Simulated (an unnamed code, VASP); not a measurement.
**BeSe: VASP beside the unnamed code**

Wanted: the spread between two codes on one cell, functional and k mesh. The cell comes out of the VASP series on this material, whose earlier steps may have relaxed, scaled or displaced it; both programs get it as it stands.

Program: the unnamed code. Level of theory: plane waves, with VASP 6.6.1 beside it; single point at LDA, single point at LDA, spin-orbit coupling and band structure at LDA. Results are calculated unless marked as measured.

## Step 1: The structure

It takes space group F-43m (No. 216, cubic). The conventional cell has a = 5.070 Å, b = 5.070 Å, c = 5.070 Å, α = 90.00°, β = 90.00°, γ = 90.00°. Nearest to Be lie 4 Se at 2.20 Å. Se has 4 Be at 2.20 Å nearest. Farther neighbours and most contacts between anions are not listed.

Structure file:

```xyz
2
Lattice="0.0000 2.5350 2.5350 2.5350 0.0000 2.5350 2.5350 2.5350 0.0000" Properties=species:S:1:pos:R:3 pbc="T T T"
Be    0.0000    0.0000    0.0000
Se    1.2675    1.2675    1.2675
```

## Step 2: VASP: single point, LDA

A single point gives forces, pressure and levels at one fixed geometry, so differences don't come from the geometry; what else differs is listed under the comparison.

Lines of VASP's logs that name or quote its potential files are left out.

Contents of INCAR:

```
SYSTEM = BeSe
PREC = Accurate
ENCUT = 400
EDIFF = 1E-08
NELM = 100
ISMEAR = 0
SIGMA = 0.02
LREAL = .FALSE.
ALGO = Normal
GGA = CA
NBANDS = 10
LORBIT = 11
LWAVE = .FALSE.
LCHARG = .FALSE.
KPAR = 4
```

Contents of POSCAR:

```
BeSe
1.0
    0.0000000000      2.5350000000      2.5350000000
    2.5350000000      0.0000000000      2.5350000000
    2.5350000000      2.5350000000      0.0000000000
Be Se
1 1
Direct
    0.0000000000      0.0000000000      0.0000000000
    0.2500000000      0.2500000000      0.2500000000
```

Contents of KPOINTS:

```
Automatic mesh
0
Gamma
10 10 10
0 0 0
```

Contents of KPOINTS_OPT:

```
points round the band edges
26
Reciprocal
  0.0000000000   0.0000000000   0.0000000000 1
  0.5000000000   0.5000000000   0.0000000000 1
 -0.0000000000  -0.0032276622  -0.0032276622 1
  0.0000000000   0.0032276622   0.0032276622 1
 -0.0032276622   0.0000000000  -0.0032276622 1
  0.0032276622   0.0000000000   0.0032276622 1
 -0.0032276622  -0.0032276622   0.0000000000 1
  0.0032276622   0.0032276622   0.0000000000 1
 -0.0000000000  -0.0121037334  -0.0121037334 1
  0.0000000000   0.0121037334   0.0121037334 1
 -0.0121037334   0.0000000000  -0.0121037334 1
  0.0121037334   0.0000000000   0.0121037334 1
 -0.0121037334  -0.0121037334   0.0000000000 1
  0.0121037334   0.0121037334   0.0000000000 1
  0.5000000000   0.4967723378  -0.0032276622 1
  0.5000000000   0.5032276622   0.0032276622 1
  0.4967723378   0.5000000000  -0.0032276622 1
  0.5032276622   0.5000000000   0.0032276622 1
  0.4967723378   0.4967723378   0.0000000000 1
  0.5032276622   0.5032276622   0.0000000000 1
  0.5000000000   0.4878962666  -0.0121037334 1
  0.5000000000   0.5121037334   0.0121037334 1
  0.4878962666   0.5000000000  -0.0121037334 1
  0.5121037334   0.5000000000   0.0121037334 1
  0.4878962666   0.4878962666   0.0000000000 1
  0.5121037334   0.5121037334   0.0000000000 1
```

Potentials, in the order of the species: Be and Se (LDA family, release 64).

Launch:

```
$ mpirun -np 4 vasp_std
```

Numbers of over 12 decimals in the logs are rounded to 6 here.

The program printed:

```text
[banner, memory and clock lines left out]
running    4 mpi-ranks, on    1 nodes
 distrk:  each k-point on    1 cores,    4 groups
 distr:  one band on    1 cores,    1 groups

 POSCAR found type information on POSCAR BeSe
 POSCAR found :  2 types and       2 ions
 LDA part: xc-table for (Slater(with rela. corr.)+CA(PZ))
 , standard interpolation
 POSCAR, INCAR and KPOINTS ok, starting setup
 FFT: planning ... GRIDC
 FFT: planning ... GRID_SOFT
 FFT: planning ... GRID
 WAVECAR not read
 entering main loop
       N       E                     dE             d eps       ncg     rms          rms(c)
DAV:   1     0.164227300111E+02    0.16423E+02   -0.32709E+03   956   0.556E+02
DAV:   2    -0.942494881030E+01   -0.25848E+02   -0.24978E+02  1322   0.976E+01
DAV:   3    -0.102170335468E+02   -0.79208E+00   -0.79147E+00  1092   0.190E+01
DAV:   4    -0.102197801293E+02   -0.27466E-02   -0.27464E-02  1204   0.131E+00
DAV:   5    -0.102197876794E+02   -0.75501E-05   -0.75500E-05  1100   0.603E-02    0.374E+00
DAV:   6    -0.100712057437E+02    0.14858E+00   -0.83174E-02  1066   0.143E+00    0.225E+00
DAV:   7    -0.100084516308E+02    0.62754E-01   -0.13522E-01  1092   0.184E+00    0.259E-01
DAV:   8    -0.100085909226E+02   -0.13929E-03   -0.27855E-03  1062   0.350E-01    0.191E-02
DAV:   9    -0.100085914526E+02   -0.52999E-06   -0.22037E-05  1178   0.337E-02    0.188E-02
DAV:  10    -0.100085925668E+02   -0.11142E-05   -0.32380E-06  1102   0.903E-03    0.273E-03
DAV:  11    -0.100085926408E+02   -0.74008E-07   -0.65183E-07  1116   0.376E-03    0.317E-03
DAV:  12    -0.100085926257E+02    0.15132E-07   -0.45509E-08  1104   0.136E-03    0.247E-04
DAV:  13    -0.100085926270E+02   -0.13010E-08   -0.47717E-09   624   0.365E-04
   1 F= -.10008593E+02 E0= -.10008593E+02  d E =-.794112E-25
 Start KPOINTS_OPT (optional k-point list driver)
k-point batch [1-26\26]
       N       E                     dE             ncg
DAV:   1     0.919589790257E+03   -0.35060E+04      520
DAV:   2     0.201858085427E+03   -0.71773E+03      784
DAV:   3     0.182255971779E+03   -0.19602E+02      692
DAV:   4     0.182215090164E+03   -0.40882E-01      662
DAV:   5     0.182214998257E+03   -0.91907E-04      648
DAV:   6     0.182214997788E+03   -0.46855E-06      670
DAV:   7     0.182214997784E+03   -0.43700E-08      642
```

Parts of OUTCAR (step 2):

```text
ion  position               nearest neighbor table
   1  0.000  0.000  0.000-   2 2.20   2 2.20   2 2.20   2 2.20
   2  0.250  0.250  0.250-   1 2.20   1 2.20   1 2.20   1 2.20

  LATTYP: Found a face centered cubic cell.
 ALAT       =     5.0700000000

 Subroutine GETGRP returns: Found 24 space group operations
 (whereof 24 operations were pure point group operations)

The static configuration has the point symmetry T_d .

 Found     47 irreducible k-points:

   k-points           NKPTS =     47   k-points in BZ     NKDIM =     47   number of bands    NBANDS=     10

   dimension x,y,z NGX =    24 NGY =   24 NGZ =   24
   dimension x,y,z NGXF=    48 NGYF=   48 NGZF=   48

   ENCUT  =  400.0 eV  29.40 Ry    5.42 a.u.   5.85  5.85  5.85*2*pi/ulx,y,z

   NELECT =       8.0000    total number of electrons

 k-points in reciprocal lattice and weights: Automatic mesh
   0.00000000  0.00000000  0.00000000       0.001
   0.10000000  0.00000000  0.00000000       0.008
   0.20000000  0.00000000  0.00000000       0.008
   0.30000000  0.00000000  0.00000000       0.008
   0.40000000  0.00000000  0.00000000       0.008
   0.50000000  0.00000000  0.00000000       0.004
   0.10000000  0.10000000  0.00000000       0.006
   0.20000000  0.10000000  0.00000000       0.024
   0.30000000  0.10000000  0.00000000       0.024
[...]
-0.30000000  0.40000000  0.20000000       0.024
  -0.30000000  0.50000000  0.20000000       0.012

 average (electrostatic) potential at core
       1 -32.6878       2 -59.7991

 E-fermi :   3.8848

 k-point     1 :       0.0000    0.0000    0.0000
  band No.  band energies     occupation
      1     -10.3547      2.00000
      2       3.7470      2.00000
      3       3.7470      2.00000
      4       3.7470      2.00000
      5       8.2640      0.00000
      6       8.6794      0.00000
      7       8.6794      0.00000
      8       8.6794      0.00000
      9      15.8393      0.00000
    ...

 k-point     2 :       0.1000    0.0000    0.0000
  band No.  band energies     occupation
      1     -10.2494      2.00000
      2       2.7826      2.00000
      3       3.5941      2.00000
      4       3.5941      2.00000
      5       8.3410      0.00000
      6       8.9293      0.00000
      7       8.9293      0.00000
      8       9.5921      0.00000
      9      15.6221      0.00000
    ...

 k-point     3 :       0.2000    0.0000    0.0000
  band No.  band energies     occupation
      1      -9.9505      2.00000
      2       1.0332      2.00000
      3       3.2542      2.00000
      4       3.2542      2.00000
      5       8.3000      0.00000
      6       9.4278      0.00000
      7       9.4278      0.00000
      8      11.3994      0.00000
      9      14.9996      0.00000
    ...

  Total        0.1734095      0.1734095      0.1734095      0.0000000     -0.0000000     -0.0000000
  in kB        8.5274577      8.5274577      8.5274577      0.0000000     -0.0000000     -0.0000000
  external PRESSURE =       8.5274577 kB  Pullay stress =       0.0000000 kB

  energy-cutoff  :      400.00
  volume of cell :       32.58
      direct lattice vectors                 reciprocal lattice vectors
     0.000000000  2.535000000  2.535000000    -0.197238659  0.197238659  0.197238659
     2.535000000  0.000000000  2.535000000     0.197238659 -0.197238659  0.197238659
     2.535000000  2.535000000  0.000000000     0.197238659  0.197238659 -0.197238659

 POSITION                                       TOTAL-FORCE (eV/Angst)
 -----------------------------------------------------------------------------------
      0.00000      0.00000      0.00000        -0.000000     -0.000000     -0.000000
      1.26750      1.26750      1.26750         0.000000      0.000000      0.000000
 -----------------------------------------------------------------------------------
    total drift:                               -0.000000     -0.000000     -0.000000

  FREE ENERGIE OF THE ION-ELECTRON SYSTEM (eV)
  ---------------------------------------------------
  free  energy   TOTEN  =       -10.0085926270 eV

  energy  without entropy=      -10.0085926270  energy(sigma->0) =      -10.00859263

 total charge
# of ion       s       p       d       tot
------------------------------------------
    1        0.386   0.650   0.000   1.037
    2        1.428   2.548   0.035   4.010
--------------------------------------------------
tot          1.814   3.198   0.035   5.047

[... 3 further parts left out ...]
```

The run ends at a pressure of 0.85 GPa.

## Step 3: unnamed code: single point, LDA

The unnamed code runs on its default PAW (the set named soft_2) files.

The same cell, functional (in two slightly different forms), mesh and smearing now go to the unnamed code, which takes its cutoff from its data sets.

Contents of input.yaml:

```yaml
crystal:
  lattice:
    - [0.0, 2.535, 2.535]
    - [2.535, 0.0, 2.535]
    - [2.535, 2.535, 0.0]
  atoms:
    - { symbol: Be, position: [0.0, 0.0, 0.0] }
    - { symbol: Se, position: [0.25, 0.25, 0.25] }
hamiltonian:
  xc: lda
  pseudopotentials: { kind: paw }
kpoints:
  mp_grid: { grid: [10, 10, 10] }
scf:
  occupations: { method: gaussian, width: 0.02 }
  n_extra_bands: 4
output:
  forces: true
  stress: true
  eigenvalues: true
```

Launch:

```
$ dft run input.yaml --threads 2 --pin off --max-ram 4608MiB --backend cpu --events-out ev --progress --plain --runs-dir out
```

The program printed:

```text
scf.n_extra_bands = 4 over 9 filled bands (N_el = 18.0): the run solves 13 bands
Engine: dft, aarch64-unknown-linux-gnu
Pseudopotentials: kind: paw
Pseudopotential: Be, paw, valence charge 2, recommended cutoff 420 eV (normal), Be.paw
Pseudopotential: Se, paw, valence charge 16, recommended cutoff 420 eV (normal), Se.paw
Functional definition: SPW92
  exchange = slater_x
  correlation = pw_c
Crystal: 2 atoms, lattice volume = 32.581 Å³
Basis set: ecut = 420 eV, 609 PW (Γ)
Bands: 13, of which v1, the nominal top of the filled ones, is band 9 counted from 1 (8 counted from 0)
Symmetry: 24 space group operations
Space group: F-43m (ITA 216), of the structure as read, at distance tolerance 3.2e-5 Å
k-points: 47 of 1000 (time reversal used)
Non-local potential: Be, projectors of the file, l = 0: 2, l = 1: 2, l = 2: 1
Non-local potential: Se, projectors of the file, l = 0: 2, l = 1: 2, l = 2: 3, l = 3: 1
PAW form: soft (Blöchl's): semilocal exchange-correlation on the pseudo side does not see the compensation charge
PAW frozen core: Be, regenerated for the run's functional, and the local potential with it (the file was generated under x = pbe(κ = 0.804, μ = 0.219515), c = pbe(β = 0.066725))
PAW frozen core: Se, regenerated for the run's functional, and the local potential with it (the file was generated under x = pbe(κ = 0.804, μ = 0.219515), c = pbe(β = 0.066725))
PAW one-centre angular grid: Be, 110 points (default); XC on 64 Gauss nodes
PAW one-centre angular grid: Se, 590 points (default); XC on 64 Gauss nodes
Initial density: superposition of atomic densities (neutral atoms: chi_scale 0, normalization atom), corrected by the library's trained network
Initial wavefunctions: pseudopotential atomic-orbital guess
Functional: x = slater, c = lda
SCF iter   1: F=—  HF=-5473.137227 eV  |F-HF|=—  |Δ(HF+E_count)|=         —  Δρ=4.66e-3  dr2=3.93e-3  ethr=1.77e-3  ⟨swp⟩=6.1  Hψ=3772  notcnv=0
preconditioner: auto → none  [insulator: Δε(μ)=2.408 eV  Ē_g=12.350 eV  σ=0.020 eV  W_gap=1.00  n_scr=8 (ndim 8)  ℏωp=18.4 eV  f_vac=0.008  D(μ)=0.00/eV (n_scr^D=0)  ε∞_Penn≈3.2]
SCF iter   2: F=—  HF=-5473.136156 eV  |F-HF|=—  |Δ(HF+E_count)|=   1.07e-3  Δρ=1.77e-3  dr2=4.65e-4  ethr=2.18e-5  ⟨swp⟩=2.2  Hψ=1209  notcnv=0
SCF iter   3: F=—  HF=-5473.136074 eV  |F-HF|=—  |Δ(HF+E_count)|=   8.17e-5  Δρ=7.65e-4  dr2=8.61e-5  ethr=2.58e-6  ⟨swp⟩=2.0  Hψ=1206  notcnv=0
SCF iter   4: F=—  HF=-5473.136057 eV  |F-HF|=—  |Δ(HF+E_count)|=   1.77e-5  Δρ=1.49e-4  dr2=3.07e-6  ethr=4.78e-7  ⟨swp⟩=2.6  Hψ=1058  notcnv=0
iter 5 did not close the SCF: its close was put off for the readings that it lacked (scf_convergence_deferred on its scf_iter line)
SCF iter   5: F=-5473.136057 eV  HF=-5473.136057 eV  |F-HF|=6.83e-9  |Δ(HF+E_count)|=   2.40e-8  Δρ=6.80e-6  dr2=1.31e-8  ethr=1.70e-8  ⟨swp⟩=1.0  Hψ=611  notcnv=0
SCF iter   6: F=-5473.136057 eV  HF=-5473.136057 eV  |F-HF|=1.51e-10  |Δ(HF+E_count)|=   1.13e-9  Δρ=1.27e-6  dr2=2.64e-10  ethr=7.29e-11  ⟨swp⟩=1.6  Hψ=1940  notcnv=0
SCF 1 converged in 6 iterations: F = -5473.136057 eV  dr2 = 2.64e-10
  greatest PAW one-centre occupation: 1.000 electrons in one spin orbital (limit 2), on the Se atom at site 1 (counted from 0), in its partial waves of l = 2
SCF converged after 6 iterations
Free energy (F): -5473.136057 eV
Harris-Foulkes:  -5473.136057 eV  (|F-HF|=1.51e-10)
Internal energy: -5473.136057 eV  (E = F + TS)
E sigma→0 (E₀):  -5473.136057 eV
Fermi energy:    8.502446 eV
--- Per-component energies (eV) ---
  E_band       = -381.213345
  E_kinetic    = 141.276122
  E_local      = -2490.463865  (includes V_loc(G=0)·N_el)
  E_nonlocal   = -585.184320
  E_hartree    = 1230.216805
  E_xc         = -124.027104
  E_vxc        = -120.441127  (∫ρ·V_xc dr)
  E_paw        = -1881.486055  (= ΣΔE_a)
  E_vpaw       = 213.167171  (= ΣTr[D̂ρ^β])
  E_aug_tail   = -0.000595  (compensation charges beyond the density's cutoff)
  E_ewald      = -1765.714693
  E_core_change = 2.247649  (= ΣΔE_core)
  E_smearing   = -0.000000  (= −TS)
  E_closure    = 0.000000  (closes the sum)
  Σ components = -5473.136057   (vs F -5473.136057, Δ=0.00e0)
--- Forces (eV/Å), atoms counted from 1 ---
  atom   1  Be     0.00000000     0.00000000     0.00000000
  atom   2  Se    -0.00000000    -0.00000000     0.00000000
  max |Σ_I F_I| component: 2.88e-16 eV/Å
--- Stress (GPa, compression-positive) ---
        0.577387       0.000000      -0.000000
        0.000000       0.577387       0.000000
       -0.000000       0.000000       0.577387
  P = ⅓ Tr σ = 0.5774 GPa (5.774 kbar)
--- Band table (eV; the first three rows and the last of 47) ---
  k-point 0: bands = [... 5 lower, -6.8169, 7.3089, 7.3089, 7.3089, 11.7946, 12.2591, 12.2591, 12.2591]
  k-point 1: bands = [... 5 lower, -6.7122, 6.3444, 7.1565, 7.1565, 11.8944, 12.5085, 12.5085, 13.1501]
  k-point 2: bands = [... 5 lower, -6.4150, 4.5971, 6.8177, 6.8177, 11.8588, 13.0065, 13.0065, 14.9548]
  k-point 46: bands = [... 5 lower, -4.8477, 2.6014, 3.4457, 3.8319, 12.5312, 13.8624, 15.4124, 16.3760]
```

It took 1.7 s on 2 threads of Arm Neoverse N1, shared host; peak memory 0.28 GiB; 3 s of CPU time.

The run ends at a pressure of 0.58 GPa.

## Step 4: Comparison

Known differences besides the PAW data sets themselves: the two LDA forms differ slightly; the data sets hold 18 valence electrons in the unnamed code (default PAW (the set named soft_2) files) and 8 in VASP; the cutoff is 420 eV in the unnamed code and 400 eV in VASP; the unnamed code makes its cores anew for this functional, VASP keeps those of its LDA data sets. Total energies have different zeros and are not compared.

Both answers:

```tsv
quantity	unnamed code	VASP	difference
pressure (GPa)	0.58	0.85	-0.28
gap on the k mesh (eV)	2.387	2.376	+0.011
```

## Step 5: Looking for the cause

An all-electron run, which needs no data sets, serves as referee.

```tsv
run	difference in gap on the k mesh (eV)
as above	0.011
The unnamed code's all-electron LAPW method	0.011
```

The further unnamed-code run took 12 s on 2 threads of Arm Neoverse N1, shared host.

## Step 6: VASP: single point, LDA, spin-orbit coupling

A single point gives forces, pressure and levels at one fixed geometry, so differences don't come from the geometry; what else differs is listed under the comparison.

INCAR: that of step 2 with these lines changed.

```diff
@@ -10,3 +10,8 @@
 GGA = CA
-NBANDS = 10
+LNONCOLLINEAR = .TRUE.
+MAGMOM = 0 0 0 0 0 0
+NBANDS = 20
+GGA_COMPAT = .FALSE.
+LASPH = .TRUE.
+LSORBIT = .TRUE.
 LORBIT = 11
```

POSCAR is that of step 2.

KPOINTS is that of step 2.

KPOINTS_OPT is that of step 2.

Launch:

```
$ mpirun -np 4 vasp_ncl
```

The program printed:

```text
[... set-up lines as in an earlier step ...]
 entering main loop
       N       E                     dE             d eps       ncg     rms          rms(c)
DAV:   1     0.205329654649E+02    0.20533E+02   -0.27180E+03  2920   0.554E+02
DAV:   2    -0.858437082384E+01   -0.29117E+02   -0.26888E+02  4068   0.115E+02
DAV:   3    -0.102279940791E+02   -0.16436E+01   -0.16318E+01  3600   0.264E+01
DAV:   4    -0.102375149835E+02   -0.95209E-02   -0.95190E-02  3572   0.230E+00
[...]
DAV:  11    -0.100260583549E+02   -0.25363E-05   -0.27179E-06  3320   0.105E-02    0.234E-03
DAV:  12    -0.100260583329E+02    0.21993E-07   -0.13786E-07  3492   0.287E-03    0.299E-03
DAV:  13    -0.100260583343E+02   -0.14121E-08   -0.24793E-08  3516   0.987E-04
   1 F= -.10026058E+02 E0= -.10026058E+02  d E =-.784288E-15  mag=    -0.0000     0.0000    -0.0000
 Start KPOINTS_OPT (optional k-point list driver)
k-point batch [1-26\26]
       N       E                     dE             ncg
DAV:   1     0.763576858177E+03   -0.29659E+04     1040
DAV:   2    -0.418631913204E+02   -0.80544E+03     1440
DAV:   3    -0.812801550157E+02   -0.39417E+02     1360
DAV:   4    -0.814624915171E+02   -0.18234E+00     1304
DAV:   5    -0.814634131627E+02   -0.92165E-03     1232
DAV:   6    -0.814634215136E+02   -0.83510E-05     1300
DAV:   7    -0.814634216155E+02   -0.10191E-06     1256
DAV:   8    -0.814634216168E+02   -0.12880E-08     1048
```

From OUTCAR (step 6):

```text
  Total        0.1767076      0.1767076      0.1767076      0.0000000     -0.0000000     -0.0000000
  in kB        8.6896450      8.6896450      8.6896450      0.0000000     -0.0000000     -0.0000000
  external PRESSURE =       8.6896450 kB  Pullay stress =       0.0000000 kB

 POSITION                                       TOTAL-FORCE (eV/Angst)
 -----------------------------------------------------------------------------------
      0.00000      0.00000      0.00000         0.000000      0.000000      0.000000
      1.26750      1.26750      1.26750        -0.000000     -0.000000     -0.000000
 -----------------------------------------------------------------------------------
    total drift:                               -0.000000     -0.000000     -0.000000

  FREE ENERGIE OF THE ION-ELECTRON SYSTEM (eV)
  ---------------------------------------------------
  free  energy   TOTEN  =       -10.0260583343 eV

  energy  without entropy=      -10.0260583343  energy(sigma->0) =      -10.02605833

 magnetization (x)
# of ion       s       p       d       tot
------------------------------------------
    1       -0.000   0.000   0.000   0.000
    2        0.000  -0.000   0.000   0.000
--------------------------------------------------
tot         -0.000   0.000   0.000   0.000

 magnetization (y)
# of ion       s       p       d       tot
------------------------------------------
    1        0.000  -0.000   0.000   0.000
    2        0.000   0.000  -0.000  -0.000
--------------------------------------------------
tot          0.000  -0.000  -0.000   0.000

 magnetization (z)
# of ion       s       p       d       tot
------------------------------------------
    1       -0.000   0.000   0.000  -0.000
    2        0.000  -0.000  -0.000  -0.000
--------------------------------------------------
tot         -0.000  -0.000  -0.000  -0.000

[... 1 part as in an earlier step ...]

[... 2 further parts left out ...]
[key lines of the parts left out:]
E-fermi :   3.9935
```

The run ends at a pressure of 0.87 GPa.

[end of part 1 of 2]

[Lines on the potential files, build, host, timing and source positions are cut from VASP's logs without a mark.]

[Logs are printed without paths, hosts, clocks, repeated set-up lines and the standing remarks that a program may print on its own settings, such as how far it seeks lower states.]

[Hosts, paths, dates, database ids (printed as entryN), source tags and the programs' standing remarks are cut or masked in the printed files.]
